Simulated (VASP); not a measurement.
# Zr3Cu (Pm-3m) in VASP: further runs

The runs below take Zr3Cu through single point, with r2SCAN.

Everything below comes from runs of VASP 6.6.1. Logs are shortened: lines on timing, memory, paths and dates and some standing lists are left out, and cuts for length are marked.

## 1. The cell of the first run

The structure is cubic, space group Pm-3m (No. 221). Conventional cell: a = 4.224 Å, b = 4.224 Å, c = 4.224 Å, α = 90.00°, β = 90.00°, γ = 90.00°. Zr (site symmetry 4/mmm) has 8 Zr at 2.99 Å and 4 Cu at 2.99 Å within 3.9 Å. Within 3.9 Å of Cu (site symmetry m-3m) lie 12 Zr at 2.99 Å.

## 2. Single point, r2SCAN

Input file POSCAR:

```
Zr3Cu
1.0
    4.2235050994      0.0000000000      0.0000000000
    0.0000000000      4.2235050994      0.0000000000
    0.0000000000      0.0000000000      4.2235050994
Zr Cu
3 1
Direct
    0.5000000000      0.5000000000      0.0000000000
    0.5000000000      0.0000000000      0.5000000000
    0.0000000000      0.5000000000      0.5000000000
    0.0000000000      0.0000000000      0.0000000000
```

Input file INCAR.step1:

```
PREC     = Accurate       # precision mode
ENCUT    = 520            # plane-wave cutoff, eV
ISMEAR   = -1             # smearing method
SIGMA    = 0.1            # smearing width, eV
LREAL    = F              # projectors in reciprocal space
LASPH    = T              # aspherical terms in the spheres
NELM     = 100            # most SCF steps
NBANDS   = 32             # bands
GGA      = PE             # functional
ALGO     = Normal         # electronic algorithm
EDIFF    = 1E-4           # SCF threshold, eV
LWAVE    = T              # write WAVECAR
LCHARG   = F              # write CHGCAR
```

Input file INCAR.step2:

```
PREC     = Accurate       # precision mode
ENCUT    = 520            # plane-wave cutoff, eV
EDIFF    = 1E-6           # SCF threshold, eV
ISMEAR   = -1             # smearing method
SIGMA    = 0.1            # smearing width, eV
LREAL    = F              # projectors in reciprocal space
LASPH    = T              # aspherical terms in the spheres
NELM     = 100            # most SCF steps
ALGO     = Normal         # electronic algorithm
ISIF     = 2              # what is computed and relaxed
LWAVE    = F              # write WAVECAR
LCHARG   = F              # write CHGCAR
METAGGA  = R2SCAN         # meta-GGA
LMIXTAU  = T            
NBANDS   = 32             # bands
ISTART   = 1
```

Input file KPOINTS:

```
Automatic mesh
0
Gamma
  6 6 6
```

Potentials or basis: VASP PAW PBE potentials, release 64 (Zr_sv, Cu).

Command:

```bash
$ cat potpaw_PBE.64/Zr_sv/POTCAR potpaw_PBE.64/Cu/POTCAR > POTCAR
$ cp INCAR.step1 INCAR
$ mpirun -np 1 vasp_std > vasp.out
$ cp INCAR.step2 INCAR
$ mpirun -np 1 vasp_std > vasp.out
```

OUTCAR:

```text
PREC = Accurate
   ENCUT = 520
   EDIFF = 1E-6
   ISMEAR = -1
   LREAL = F
   LASPH = T
   NELM = 100
   ISIF = 2
   METAGGA = R2SCAN
   ISTART = 1

 ion  position               nearest neighbor table
   1  0.500  0.500  0.000-   2 2.99   3 2.99   4 2.99   2 2.99   3 2.99   2 2.99   4 2.99   2 2.99
                             3 2.99   4 2.99   3 2.99   4 2.99
   2  0.500  0.000  0.500-   1 2.99   3 2.99   4 2.99   1 2.99   4 2.99   1 2.99   3 2.99   1 2.99
                             3 2.99   4 2.99   4 2.99   3 2.99
   3  0.000  0.500  0.500-   1 2.99   2 2.99   4 2.99   1 2.99   4 2.99   2 2.99   4 2.99   4 2.99
                             1 2.99   2 2.99   1 2.99   2 2.99
   4  0.000  0.000  0.000-   1 2.99   2 2.99   3 2.99   2 2.99   3 2.99   1 2.99   3 2.99   3 2.99
                             1 2.99   2 2.99   2 2.99   1 2.99

  LATTYP: Found a simple cubic cell.
 ALAT       =     4.2235050994

  Lattice vectors:

 A1 = (   4.2235050994,   0.0000000000,   0.0000000000)
 A2 = (   0.0000000000,   4.2235050994,   0.0000000000)
 A3 = (   0.0000000000,   0.0000000000,   4.2235050994)

Analysis of symmetry for initial positions (statically):
=====================================================================
 Subroutine PRICEL returns:
 Original cell was already a primitive cell.

 Routine SETGRP: Setting up the symmetry group for a
 simple cubic supercell.

 Subroutine GETGRP returns: Found 48 space group operations
 (whereof 48 operations were pure point group operations)
 out of a pool of 48 trial point group operations.

The static configuration has the point symmetry O_h .

Analysis of symmetry for dynamics (positions and initial velocities):
=====================================================================
 Subroutine PRICEL returns:
 Original cell was already a primitive cell.

 Routine SETGRP: Setting up the symmetry group for a
 simple cubic supercell.

 Subroutine GETGRP returns: Found 48 space group operations
 (whereof 48 operations were pure point group operations)
 out of a pool of 48 trial point group operations.

The dynamic configuration has the point symmetry O_h .

 Subroutine INISYM returns: Found 48 space group operations
 (whereof 48 operations are pure point group operations),
 and found     1 'primitive' translations

----------------------------------------------------------------------------------------

                                     Primitive cell

  volume of cell :      75.3389

  direct lattice vectors                    reciprocal lattice vectors
     4.223505099  0.000000000  0.000000000     0.236770165  0.000000000  0.000000000
     0.000000000  4.223505099  0.000000000     0.000000000  0.236770165  0.000000000
     0.000000000  0.000000000  4.223505099     0.000000000  0.000000000  0.236770165

  length of vectors
     4.223505099  4.223505099  4.223505099     0.236770165  0.236770165  0.236770165

  position of ions in fractional coordinates (direct lattice)
     0.500000000  0.500000000  0.000000000
     0.500000000  0.000000000  0.500000000
     0.000000000  0.500000000  0.500000000
     0.000000000  0.000000000  0.000000000

  ion indices of the primitive-cell ions
   primitive index   ion index
                 1           1
                 2           2
                 3           3
                 4           4

----------------------------------------------------------------------------------------

 KPOINTS: Automatic mesh

Automatic generation of k-mesh.
 Grid dimensions read from file:
 generate k-points for:    6    6    6

 Generating k-lattice:

  Cartesian coordinates                     Fractional coordinates (reciprocal lattice)
     0.039461694  0.000000000  0.000000000     0.166666667  0.000000000  0.000000000
     0.000000000  0.039461694  0.000000000     0.000000000  0.166666667  0.000000000
     0.000000000  0.000000000  0.039461694     0.000000000  0.000000000  0.166666667

  Length of vectors
     0.039461694  0.039461694  0.039461694

  Shift w.r.t. Gamma in fractional coordinates (k-lattice)
     0.000000000  0.000000000  0.000000000

 Subroutine IBZKPT returns following result:
 ===========================================

 Found     20 irreducible k-points:

 Following reciprocal coordinates:
            Coordinates               Weight
  0.000000  0.000000  0.000000      1.000000
  0.166667  0.000000  0.000000      6.000000
  0.333333  0.000000  0.000000      6.000000
  0.500000  0.000000  0.000000      3.000000
  0.166667  0.166667  0.000000     12.000000
  0.333333  0.166667  0.000000     24.000000
[... 12 lines left out ...]
  0.500000  0.500000  0.333333      6.000000
  0.500000  0.500000  0.500000      1.000000
   k-points           NKPTS =     20   k-points in BZ     NKDIM =     20   number of bands    NBANDS=     32
   number of dos      NEDOS =    301   number of ions     NIONS =      4
   total plane-waves  NPLWV =  32768
   dimension x,y,z NGX =    32 NGY =   32 NGZ =   32
   dimension x,y,z NGXF=    64 NGYF=   64 NGZF=   64
   ions per type =               3   1
   NGX,Y,Z   is equivalent  to a cutoff of  12.60, 12.60, 12.60 a.u.
   NGXF,Y,Z  is equivalent  to a cutoff of  25.19, 25.19, 25.19 a.u.
 SYSTEM =  unknown system
   PREC   = accura    normal or accurate (medium, high low for compatibility)
   ISTART =      1    job   : 0-new  1-cont  2-samecut
   ICHARG =      0    charge: 1-file 2-atom 10-const
   ISPIN  =      1    spin polarized calculation?
   LNONCOLLINEAR =      F non collinear calculations
   LSORBIT =      F    spin-orbit coupling
   LASPH  =      T    aspherical Exc in radial PAW
   ENCUT  =  520.0 eV  38.22 Ry    6.18 a.u.   7.85  7.85  7.85*2*pi/ulx,y,z
   NELM   =    100;   NELMIN=  2; NELMDL=  0     # of ELM steps
   EDIFF  = 0.1E-05   stopping-criterion for ELM
   LREAL  =      F    real-space projection
   EDIFFG = 0.1E-04   stopping-criterion for IOM
   NSW    =      0    number of steps for IOM
   IBRION =     -1    ionic relax: 0-MD 1-quasi-New 2-CG
   NFREE  =      0    steps in history (QN), initial steepest desc. (CG)
   ISIF   =      2    stress and relaxation
   ISYM   =      2    0-nonsym 1-usesym 2-fastsym
   POTIM  = 0.5000    time-step for ionic-motion
   TEBEG  =    0.0;   TEEND  =   0.0 temperature during run
   PSTRESS=    0.0 pullay stress
   NELECT =      47.0000    total number of electrons
   NUPDOWN=      -1.0000    fix difference up-down
   EMIN   =  10.00;   EMAX   =-10.00  energy-range for DOS
   EFERMI =   0.00;   METHOD = LEGACY
   ISMEAR =    -1;   SIGMA  =   0.10  broadening in eV -4-tet -1-fermi 0-gaus
   EFERMI_NEDOS =   21; number of points for ismear=-14 and -15
   IALGO  =     38    algorithm
   IMIX   =      4    mixing-type and parameters
     AMIX     =   0.40;   BMIX     =  1.00
     AMIX_MAG =   1.60;   BMIX_MAG =  1.00
  volume/ion in A,a.u.               =      18.83       127.10
  Fermi-wavevector in a.u.,A,eV,Ry     =   1.398839  2.643423 26.623211  1.956751
  Thomas-Fermi vector in A             =   2.521958
   LORBIT       =      0    0 simple, 1 ext, 2 COOP (PROOUT), +10 PAW based schemes
   METAGGA = R2SCAN    functional components
   LHFCALC =     F    Hartree Fock is set to
   AEXX    =    0.0000 exact exchange contribution
   IVDW    =     0    specifies the selected vdW correction
   LEPSILON=     F    determine dielectric tensor
   LRPA    =     F    only Hartree local field effects (RPA)
 non-spin polarized calculation
  energy-cutoff  :      520.00
  volume of cell :       75.34
 maximum number of plane-waves:      2054
 NGX is ok and might be reduce to    32
   NGX = 15   NGY = 15   NGZ = 15

 number of electron      47.0000033 magnetization

 Free energy of the ion-electron system (eV)
  ---------------------------------------------------
  ext. energy  EPLUGINS =         0.00000000
  ---------------------------------------------------
  free energy    TOTEN  =       -78.80478279 eV

  energy without entropy =      -78.65597892  energy(sigma->0) =      -78.73038086

 E-fermi :   9.4022     XC(G=0): -12.6663

 val. band max:        9.3851105479   @ k =   0.3333   0.1667   0.0000
 cond. band min:       9.4233521497   @ k =   0.5000   0.3333   0.1667
 fundamental gap:      0.0382416018
 Fermi energy:         9.4021770303

 k-point     1 :       0.0000    0.0000    0.0000
  band No.  band energies     occupation
      1     -40.7443      2.00000
      2     -40.4000      2.00000
      3     -40.4000      2.00000
      4     -18.6209      2.00000
      5     -18.6209      2.00000
      6     -18.6209      2.00000
[... 24 lines left out ...]
     31      14.9098      0.00000
     32      14.9098      0.00000

 k-point     2 :       0.1667    0.0000    0.0000
  band No.  band energies     occupation
      1     -40.7242      2.00000
      2     -40.4206      2.00000
      3     -40.3997      2.00000
      4     -18.5757      2.00000
      5     -18.5757      2.00000
      6     -18.5522      2.00000
[... 24 lines left out ...]
     31      14.1850      0.00000
     32      14.8930      0.00000

 k-point     3 :       0.3333    0.0000    0.0000
  band No.  band energies     occupation
      1     -40.6722      2.00000
      2     -40.4735      2.00000
      3     -40.3990      2.00000
      4     -18.4655      2.00000
      5     -18.4655      2.00000
      6     -18.3559      2.00000
[... 24 lines left out ...]
     31      13.2883      0.00000
     32      14.0575      0.00000

 k-point     4 :       0.5000    0.0000    0.0000
  band No.  band energies     occupation
      1     -40.6304      2.00000
      2     -40.5157      2.00000
      3     -40.3987      2.00000
      4     -18.3920      2.00000
      5     -18.3920      2.00000
      6     -18.0994      2.00000
[... 514 lines left out ...]
     31      13.5675      0.00000
     32      13.8239      0.00000

 k-point    19 :       0.5000    0.5000    0.3333
  band No.  band energies     occupation
      1     -40.5125      2.00000
      2     -40.5123      2.00000
      3     -40.5123      2.00000
      4     -19.0092      2.00000
      5     -18.5010      2.00000
      6     -18.4256      2.00000
[... 24 lines left out ...]
     31      13.1992      0.00000
     32      13.8543      0.00000

 k-point    20 :       0.5000    0.5000    0.5000
  band No.  band energies     occupation
      1     -40.5119      2.00000
      2     -40.5119      2.00000
      3     -40.5119      2.00000
      4     -19.1018      2.00000
      5     -18.4985      2.00000
      6     -18.4985      2.00000
[... 24 lines left out ...]
     31      12.6786      0.00000
     32      13.9050      0.00000

------------------------ aborting loop because EDIFF is reached ----------------------------------------

  FORCE on cell =-STRESS in cart. coord.  units (eV):
  Direction    XX          YY          ZZ          XY          YZ          ZX
  --------------------------------------------------------------------------------------
  -------------------------------------------------------------------------------------
  Total        2.9430625      2.9430625      2.9430625      0.0000000     -0.0000000      0.0000000
  in kB       62.5879899     62.5879899     62.5879899      0.0000000     -0.0000000      0.0000000
  external PRESSURE =      62.5879899 kB  Pullay stress =       0.0000000 kB

 VOLUME and BASIS-vectors are now :
 -----------------------------------------------------------------------------
  energy-cutoff  :      520.00
  volume of cell :       75.34
      direct lattice vectors                 reciprocal lattice vectors
     4.223505099  0.000000000  0.000000000     0.236770165  0.000000000  0.000000000
     0.000000000  4.223505099  0.000000000     0.000000000  0.236770165  0.000000000
     0.000000000  0.000000000  4.223505099     0.000000000  0.000000000  0.236770165

 POSITION                                       TOTAL-FORCE (eV/Angst)
 -----------------------------------------------------------------------------------
      2.11175      2.11175      0.00000         0.000000      0.000000      0.000000
      2.11175      0.00000      2.11175         0.000000      0.000000      0.000000
      0.00000      2.11175      2.11175         0.000000      0.000000      0.000000
      0.00000      0.00000      0.00000         0.000000      0.000000      0.000000
 -----------------------------------------------------------------------------------
    total drift:                                0.000000     -0.000000     -0.000000

  FREE ENERGIE OF THE ION-ELECTRON SYSTEM (eV)
  ---------------------------------------------------
  free  energy   TOTEN  =       -78.8047827935 eV

  energy  without entropy=      -78.6559789229  energy(sigma->0) =      -78.73038086
```

It took 89 s on 1 thread of Intel Xeon Platinum 8559C (Emerald Rapids), shared host; peak memory 0.2 GiB.

What came out:

| Property | Result |
| --- | --- |
| Free energy | -78.8048 eV |
| Pressure | 6.3 GPa |
| Band gap on the k mesh | zero (an odd number of electrons rules out a gap without spin polarisation) |

Levels at points of the mesh, in eV from the Fermi level:
| k point | band 19 | band 20 | band 21 | band 22 | band 23 | band 24 | band 25 | band 26 | band 27 | band 28 |
| --- | --- | --- | --- | --- | --- | --- | --- | --- | --- | --- |
| (0.00, 0.00, 0.00) | -3.45 | -1.13 | -1.13 | -1.13 | -0.49 | -0.49 | 3.06 | 3.06 | 3.06 | 3.61 |
| (0.50, 0.00, 0.00) | -2.65 | -2.53 | -1.24 | -0.88 | -0.88 | 0.89 | 1.24 | 1.24 | 1.85 | 2.30 |
| (0.50, 0.50, 0.00) | -2.23 | -2.23 | -1.32 | -0.91 | -0.28 | -0.28 | -0.25 | 1.43 | 1.43 | 2.70 |
| (0.50, 0.50, 0.50) | -1.54 | -1.54 | -1.54 | 0.79 | 0.79 | 0.79 | 1.17 | 1.17 | 1.17 | 2.24 |

Caveat: the cell stands under pressure; the PAW data sets were made with another functional, which shifts forces and pressure a little.

[end of part 1 of 2]

The gap in the log of VASP goes by the Fermi energy; the results here count the filled bands.